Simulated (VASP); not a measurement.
# Mg in VASP: electric field gradients with LDA

Aim: the electric field gradients of Mg with LDA.

All numbers are computed with VASP 6.6.1; they aren't measurements. Logs are shortened: lines on timing, memory, paths and dates and some standing lists are left out, and cuts for length are marked.

### 1 The cell of the first run

The cell holds a slab with vacuum, 8 atoms: a = 3.672 Å, b = 3.359 Å, c = 26.852 Å, α = 90.00°, β = 90.00°, γ = 90.00°.

### 2 Electric field gradients, LDA

INCAR

```
  PREC = Accurate
  ENCUT = 520
  EDIFF = 1E-8
  ISMEAR = -1
  SIGMA = 0.05
  LREAL = F
  LASPH = T
  NELM = 60
  ALGO = Normal
  ISIF = 2
  LWAVE = F
  LCHARG = F
  LEFG = T
  NBANDS = 18
```

KPOINTS

```
Automatic mesh
0
Gamma
  10 12 1
```

POSCAR

```
Mg
1.0
    3.6719832600      0.0000000000      0.0000000000
    0.0000000000      3.3588080400      0.0000000000
    0.0000000000      0.0000000000     26.8519414100
Mg
8
Direct
    1.0000000000      1.0000000000      0.7282461522
    0.5000000000      0.5000000000      0.6629471572
    1.0000000000      1.0000000000      0.5982158924
    0.5000000000      0.5000000000      0.5341873160
    1.0000000000      1.0000000000      0.4658126840
    0.5000000000      0.5000000000      0.4017841076
    1.0000000000      1.0000000000      0.3370528428
    0.5000000000      0.5000000000      0.2717538478
```

Potentials or basis: VASP PAW LDA potentials, release 64 (Mg).

Started as:

```sh
$ cat potpaw_LDA.64/Mg/POTCAR > POTCAR
$ mpirun -np 1 vasp_std > vasp.out
```

OUTCAR:

```text
PREC = Accurate
   ENCUT = 520
   EDIFF = 1E-8
   ISMEAR = -1
   LREAL = F
   LASPH = T
   NELM = 60
   ISIF = 2

 ion  position               nearest neighbor table
   1  0.000  0.000  0.728-   2 3.04   2 3.04   2 3.04   2 3.04   3 3.49
   2  0.500  0.500  0.663-   3 3.04   3 3.04   3 3.04   3 3.04   1 3.04   1 3.04   1 3.04   1 3.04
                             4 3.46
   3  0.000  0.000  0.598-   4 3.02   4 3.02   4 3.02   4 3.02   2 3.04   2 3.04   2 3.04   2 3.04
                             1 3.49   5 3.56
   4  0.500  0.500  0.534-   3 3.02   3 3.02   3 3.02   3 3.02   5 3.09   5 3.09   5 3.09   5 3.09
                             2 3.46   6 3.56
   5  0.000  0.000  0.466-   6 3.02   6 3.02   6 3.02   6 3.02   4 3.09   4 3.09   4 3.09   4 3.09
                             7 3.46   3 3.56
   6  0.500  0.500  0.402-   5 3.02   5 3.02   5 3.02   5 3.02   7 3.04   7 3.04   7 3.04   7 3.04
                             8 3.49   4 3.56
   7  0.000  0.000  0.337-   6 3.04   6 3.04   6 3.04   6 3.04   8 3.04   8 3.04   8 3.04   8 3.04
                             5 3.46
   8  0.500  0.500  0.272-   7 3.04   7 3.04   7 3.04   7 3.04   6 3.49

  LATTYP: Found a simple orthorhombic cell.
 ALAT       =     3.3588080400
 B/A-ratio  =     1.0932399876
 C/A-ratio  =     7.9944852728

  Lattice vectors:

 A1 = (   0.0000000000,  -3.3588080400,   0.0000000000)
 A2 = (   3.6719832600,   0.0000000000,   0.0000000000)
 A3 = (   0.0000000000,   0.0000000000,  26.8519414100)

Analysis of symmetry for initial positions (statically):
=====================================================================
 Subroutine PRICEL returns:
 Original cell was already a primitive cell.

 Routine SETGRP: Setting up the symmetry group for a
 simple orthorhombic supercell.

 Subroutine GETGRP returns: Found  8 space group operations
 (whereof  4 operations were pure point group operations)
 out of a pool of  8 trial point group operations.

The static configuration has the point symmetry C_2v.
 The point group associated with its full space group is D_2h.

Analysis of symmetry for dynamics (positions and initial velocities):
=====================================================================
 Subroutine PRICEL returns:
 Original cell was already a primitive cell.

 Routine SETGRP: Setting up the symmetry group for a
 simple orthorhombic supercell.

 Subroutine GETGRP returns: Found  8 space group operations
 (whereof  4 operations were pure point group operations)
 out of a pool of  8 trial point group operations.

The dynamic configuration has the point symmetry C_2v.
 The point group associated with its full space group is D_2h.

 Subroutine INISYM returns: Found  8 space group operations
 (whereof  4 operations are pure point group operations),
 and found     1 'primitive' translations

----------------------------------------------------------------------------------------

                                     Primitive cell

  volume of cell :     331.1781

  direct lattice vectors                    reciprocal lattice vectors
     3.671983260  0.000000000  0.000000000     0.272332396  0.000000000  0.000000000
     0.000000000  3.358808040  0.000000000     0.000000000  0.297724665  0.000000000
     0.000000000  0.000000000 26.851941410     0.000000000  0.000000000  0.037241255

  length of vectors
     3.671983260  3.358808040 26.851941410     0.272332396  0.297724665  0.037241255

  position of ions in fractional coordinates (direct lattice)
     0.000000000  0.000000000  0.728246152
     0.500000000  0.500000000  0.662947157
     0.000000000  0.000000000  0.598215892
     0.500000000  0.500000000  0.534187316
     0.000000000  0.000000000  0.465812684
     0.500000000  0.500000000  0.401784108
     0.000000000  0.000000000  0.337052843
     0.500000000  0.500000000  0.271753848

  ion indices of the primitive-cell ions
   primitive index   ion index
                 1           1
                 2           2
                 3           3
                 4           4
                 5           5
                 6           6
                 7           7
                 8           8

[... 82 lines left out ...]
   NELECT =      16.0000    total number of electrons
   NUPDOWN=      -1.0000    fix difference up-down
   EMIN   =  10.00;   EMAX   =-10.00  energy-range for DOS
   EFERMI =   0.00;   METHOD = LEGACY
   ISMEAR =    -1;   SIGMA  =   0.05  broadening in eV -4-tet -1-fermi 0-gaus
   EFERMI_NEDOS =   21; number of points for ismear=-14 and -15
   IALGO  =     38    algorithm
   IMIX   =      4    mixing-type and parameters
     AMIX     =   0.40;   BMIX     =  1.00
     AMIX_MAG =   1.60;   BMIX_MAG =  1.00
  volume/ion in A,a.u.               =      41.40       279.36
  Fermi-wavevector in a.u.,A,eV,Ry     =   0.596249  1.126747  4.837046  0.355513
  Thomas-Fermi vector in A             =   1.646523
   LORBIT       =      0    0 simple, 1 ext, 2 COOP (PROOUT), +10 PAW based schemes
   GGA     = CA    functional components
   LHFCALC =     F    Hartree Fock is set to
   AEXX    =    0.0000 exact exchange contribution
   IVDW    =     0    specifies the selected vdW correction
   LEPSILON=     F    determine dielectric tensor
   LRPA    =     F    only Hartree local field effects (RPA)
 non-spin polarized calculation
  energy-cutoff  :      520.00
  volume of cell :      331.18
 maximum number of plane-waves:      8972
 NGX is ok and might be reduce to    28
   NGX = 13   NGY = 13   NGZ = 99

 number of electron      16.0000000 magnetization

 Free energy of the ion-electron system (eV)
  ---------------------------------------------------
  ext. energy  EPLUGINS =         0.00000000
  ---------------------------------------------------
  free energy    TOTEN  =       -12.99080965 eV

  energy without entropy =      -12.95949494  energy(sigma->0) =      -12.97515230

 E-fermi :  -0.2184     XC(G=0):  -5.4058

 val. band max:       -0.2324779441   @ k =   0.1000   0.5000   0.0000
 cond. band min:      -0.2122598447   @ k =   0.4000   0.4167   0.0000
 fundamental gap:      0.0202180994
 Fermi energy:        -0.2183905300

 k-point     1 :       0.0000    0.0000    0.0000
  band No.  band energies     occupation
      1      -7.2576      2.00000
      2      -6.7845      2.00000
      3      -5.9274      2.00000
      4      -4.8935      2.00000
      5      -3.5695      2.00000
      6      -2.1474      2.00000
[... 481 lines left out ...]
      5      -2.4247      2.00000
      6      -2.4247      2.00000
[... 10 lines left out ...]
     17       3.2243      0.00000
     18       3.2243      0.00000

 [... further k-points ...]

------------------------ aborting loop because EDIFF is reached ----------------------------------------

  FORCE on cell =-STRESS in cart. coord.  units (eV):
  Direction    XX          YY          ZZ          XY          YZ          ZX
  --------------------------------------------------------------------------------------
  -------------------------------------------------------------------------------------
  Total       -1.5804657     -2.8818761      0.4473012      0.0000000      0.0000000      0.0000000
  in kB       -7.6459963    -13.9419755      2.1639590      0.0000000      0.0000000      0.0000000
  external PRESSURE =      -6.4746709 kB  Pullay stress =       0.0000000 kB

 VOLUME and BASIS-vectors are now :
 -----------------------------------------------------------------------------
  energy-cutoff  :      520.00
  volume of cell :      331.18
      direct lattice vectors                 reciprocal lattice vectors
     3.671983260  0.000000000  0.000000000     0.272332396  0.000000000  0.000000000
     0.000000000  3.358808040  0.000000000     0.000000000  0.297724665  0.000000000
     0.000000000  0.000000000 26.851941410     0.000000000  0.000000000  0.037241255

 POSITION                                       TOTAL-FORCE (eV/Angst)
 -----------------------------------------------------------------------------------
      0.00000      0.00000     19.55482         0.000000      0.000000      0.016142
      1.83599      1.67940     17.80142         0.000000      0.000000      0.050580
      0.00000      0.00000     16.06326         0.000000      0.000000      0.024032
      1.83599      1.67940     14.34397         0.000000      0.000000     -0.175336
      0.00000      0.00000     12.50797         0.000000      0.000000      0.175336
      1.83599      1.67940     10.78868         0.000000      0.000000     -0.024032
      0.00000      0.00000      9.05052         0.000000      0.000000     -0.050580
      1.83599      1.67940      7.29712         0.000000      0.000000     -0.016142
 -----------------------------------------------------------------------------------
    total drift:                               -0.000000     -0.000000      0.000000

  FREE ENERGIE OF THE ION-ELECTRON SYSTEM (eV)
  ---------------------------------------------------
  free  energy   TOTEN  =       -12.9908096546 eV

  energy  without entropy=      -12.9594949430  energy(sigma->0) =      -12.97515230

 Electric field gradients (V/A^2)
---------------------------------------------------------------------
 ion       V_xx      V_yy      V_zz      V_xy      V_xz      V_yz
---------------------------------------------------------------------
   1      -1.665    -7.544     9.209    -0.000     0.000     0.000
   2       0.608    -2.095     1.487     0.000    -0.000    -0.000
   3       1.619    -0.633    -0.987    -0.000    -0.000    -0.000
   4       1.068    -0.152    -0.916     0.000     0.000     0.000
   5       1.068    -0.152    -0.916     0.000     0.000    -0.000
   6       1.619    -0.633    -0.987     0.000     0.000    -0.000
   7       0.608    -2.095     1.487    -0.000     0.000    -0.000
   8      -1.665    -7.544     9.209    -0.000     0.000     0.000
---------------------------------------------------------------------

 Electric field gradients after diagonalization (V/A^2)
 (convention: |V_zz| > |V_xx| > |V_yy|)
----------------------------------------------------------------------
 ion       V_xx      V_yy      V_zz     asymmetry (V_yy - V_xx)/ V_zz
----------------------------------------------------------------------
   1      -7.544    -1.665     9.209       0.638
   2       1.487     0.608    -2.095       0.420
   3      -0.987    -0.633     1.619       0.219
   4      -0.916    -0.152     1.068       0.715
   5      -0.916    -0.152     1.068       0.715
   6      -0.987    -0.633     1.619       0.219
   7       1.487     0.608    -2.095       0.420
   8      -7.544    -1.665     9.209       0.638
----------------------------------------------------------------------

           NMR quadrupolar parameters

 Cq : quadrupolar parameter    Cq=e*Q*V_zz/h
 eta: asymmetry parameters     (V_yy - V_xx)/ V_zz
 Q  : nuclear electric quadrupole moment in mb (millibarn)
----------------------------------------------------------------------
 ion       Cq(MHz)       eta       Q (mb)
----------------------------------------------------------------------
   1       0.022       0.638       1.000
   2      -0.005       0.420       1.000
   3       0.004       0.219       1.000
   4       0.003       0.715       1.000
   5       0.003       0.715       1.000
   6       0.004       0.219       1.000
   7      -0.005       0.420       1.000
   8       0.022       0.638       1.000
----------------------------------------------------------------------
```

Wall time 5.4 min (1 thread of Intel Xeon Platinum 8259CL at 2.50GHz (Skylake/Cascade Lake), shared host); peak memory 0.42 GiB.

Results:

```yaml
Free_energy: -12.9908 eV
Largest_force: 0.175 eV/Å
Band_gap_on_the_k_mesh: zero (bands 8 and 9 overlap by 2.07 eV)
Largest_electric_field_gradient_by_atom: Mg +9.2, -2.1, +1.6, +1.1 (each value once) V/Å²
```

Forces on the atoms (eV/Å):
```
Mg   0.000  0.000  0.016
Mg   0.000  0.000  0.051
Mg   0.000  0.000  0.024
Mg   0.000  0.000 -0.175
Mg   0.000  0.000  0.175
Mg   0.000  0.000 -0.024
Mg   0.000  0.000 -0.051
Mg   0.000  0.000 -0.016
```

Levels at points of the mesh, in eV from the Fermi level:
| k point | band 6 | band 7 | band 8 | band 9 | band 10 | band 11 |
| --- | --- | --- | --- | --- | --- | --- |
| (0.00, 0.00, 0.00) | -1.93 | -0.50 | 0.90 | 2.24 | 3.09 | 3.42 |
| (0.50, 0.00, 0.00) | -3.00 | -1.96 | -1.96 | -0.70 | -0.70 | 0.73 |
| (0.00, 0.50, 0.00) | -2.48 | -1.46 | -1.46 | -0.12 | -0.12 | 1.27 |
| (0.50, 0.50, 0.00) | -0.77 | -0.32 | -0.32 | -0.18 | -0.18 | 0.48 |

Electric field gradients, principal values (V/Å²):
| atom | least | middle | greatest (by size) |
| --- | --- | --- | --- |
| 1 Mg | -1.665 | -7.544 | 9.209 |
| 2 Mg | 0.608 | 1.487 | -2.095 |
| 3 Mg | -0.633 | -0.987 | 1.619 |
| 4 Mg | -0.152 | -0.916 | 1.068 |
| 5 Mg | -0.152 | -0.916 | 1.068 |
| 6 Mg | -0.633 | -0.987 | 1.619 |
| 7 Mg | 0.608 | 1.487 | -2.095 |
| 8 Mg | -1.665 | -7.544 | 9.209 |

Caveat: there is no dipole correction, which matters where the two faces differ; without QUAD_EFG the Cq values of the log hold for a quadrupole moment of 1 mb, not for the nuclei.

The gap in the log of VASP goes by the Fermi energy; the results here count the filled bands.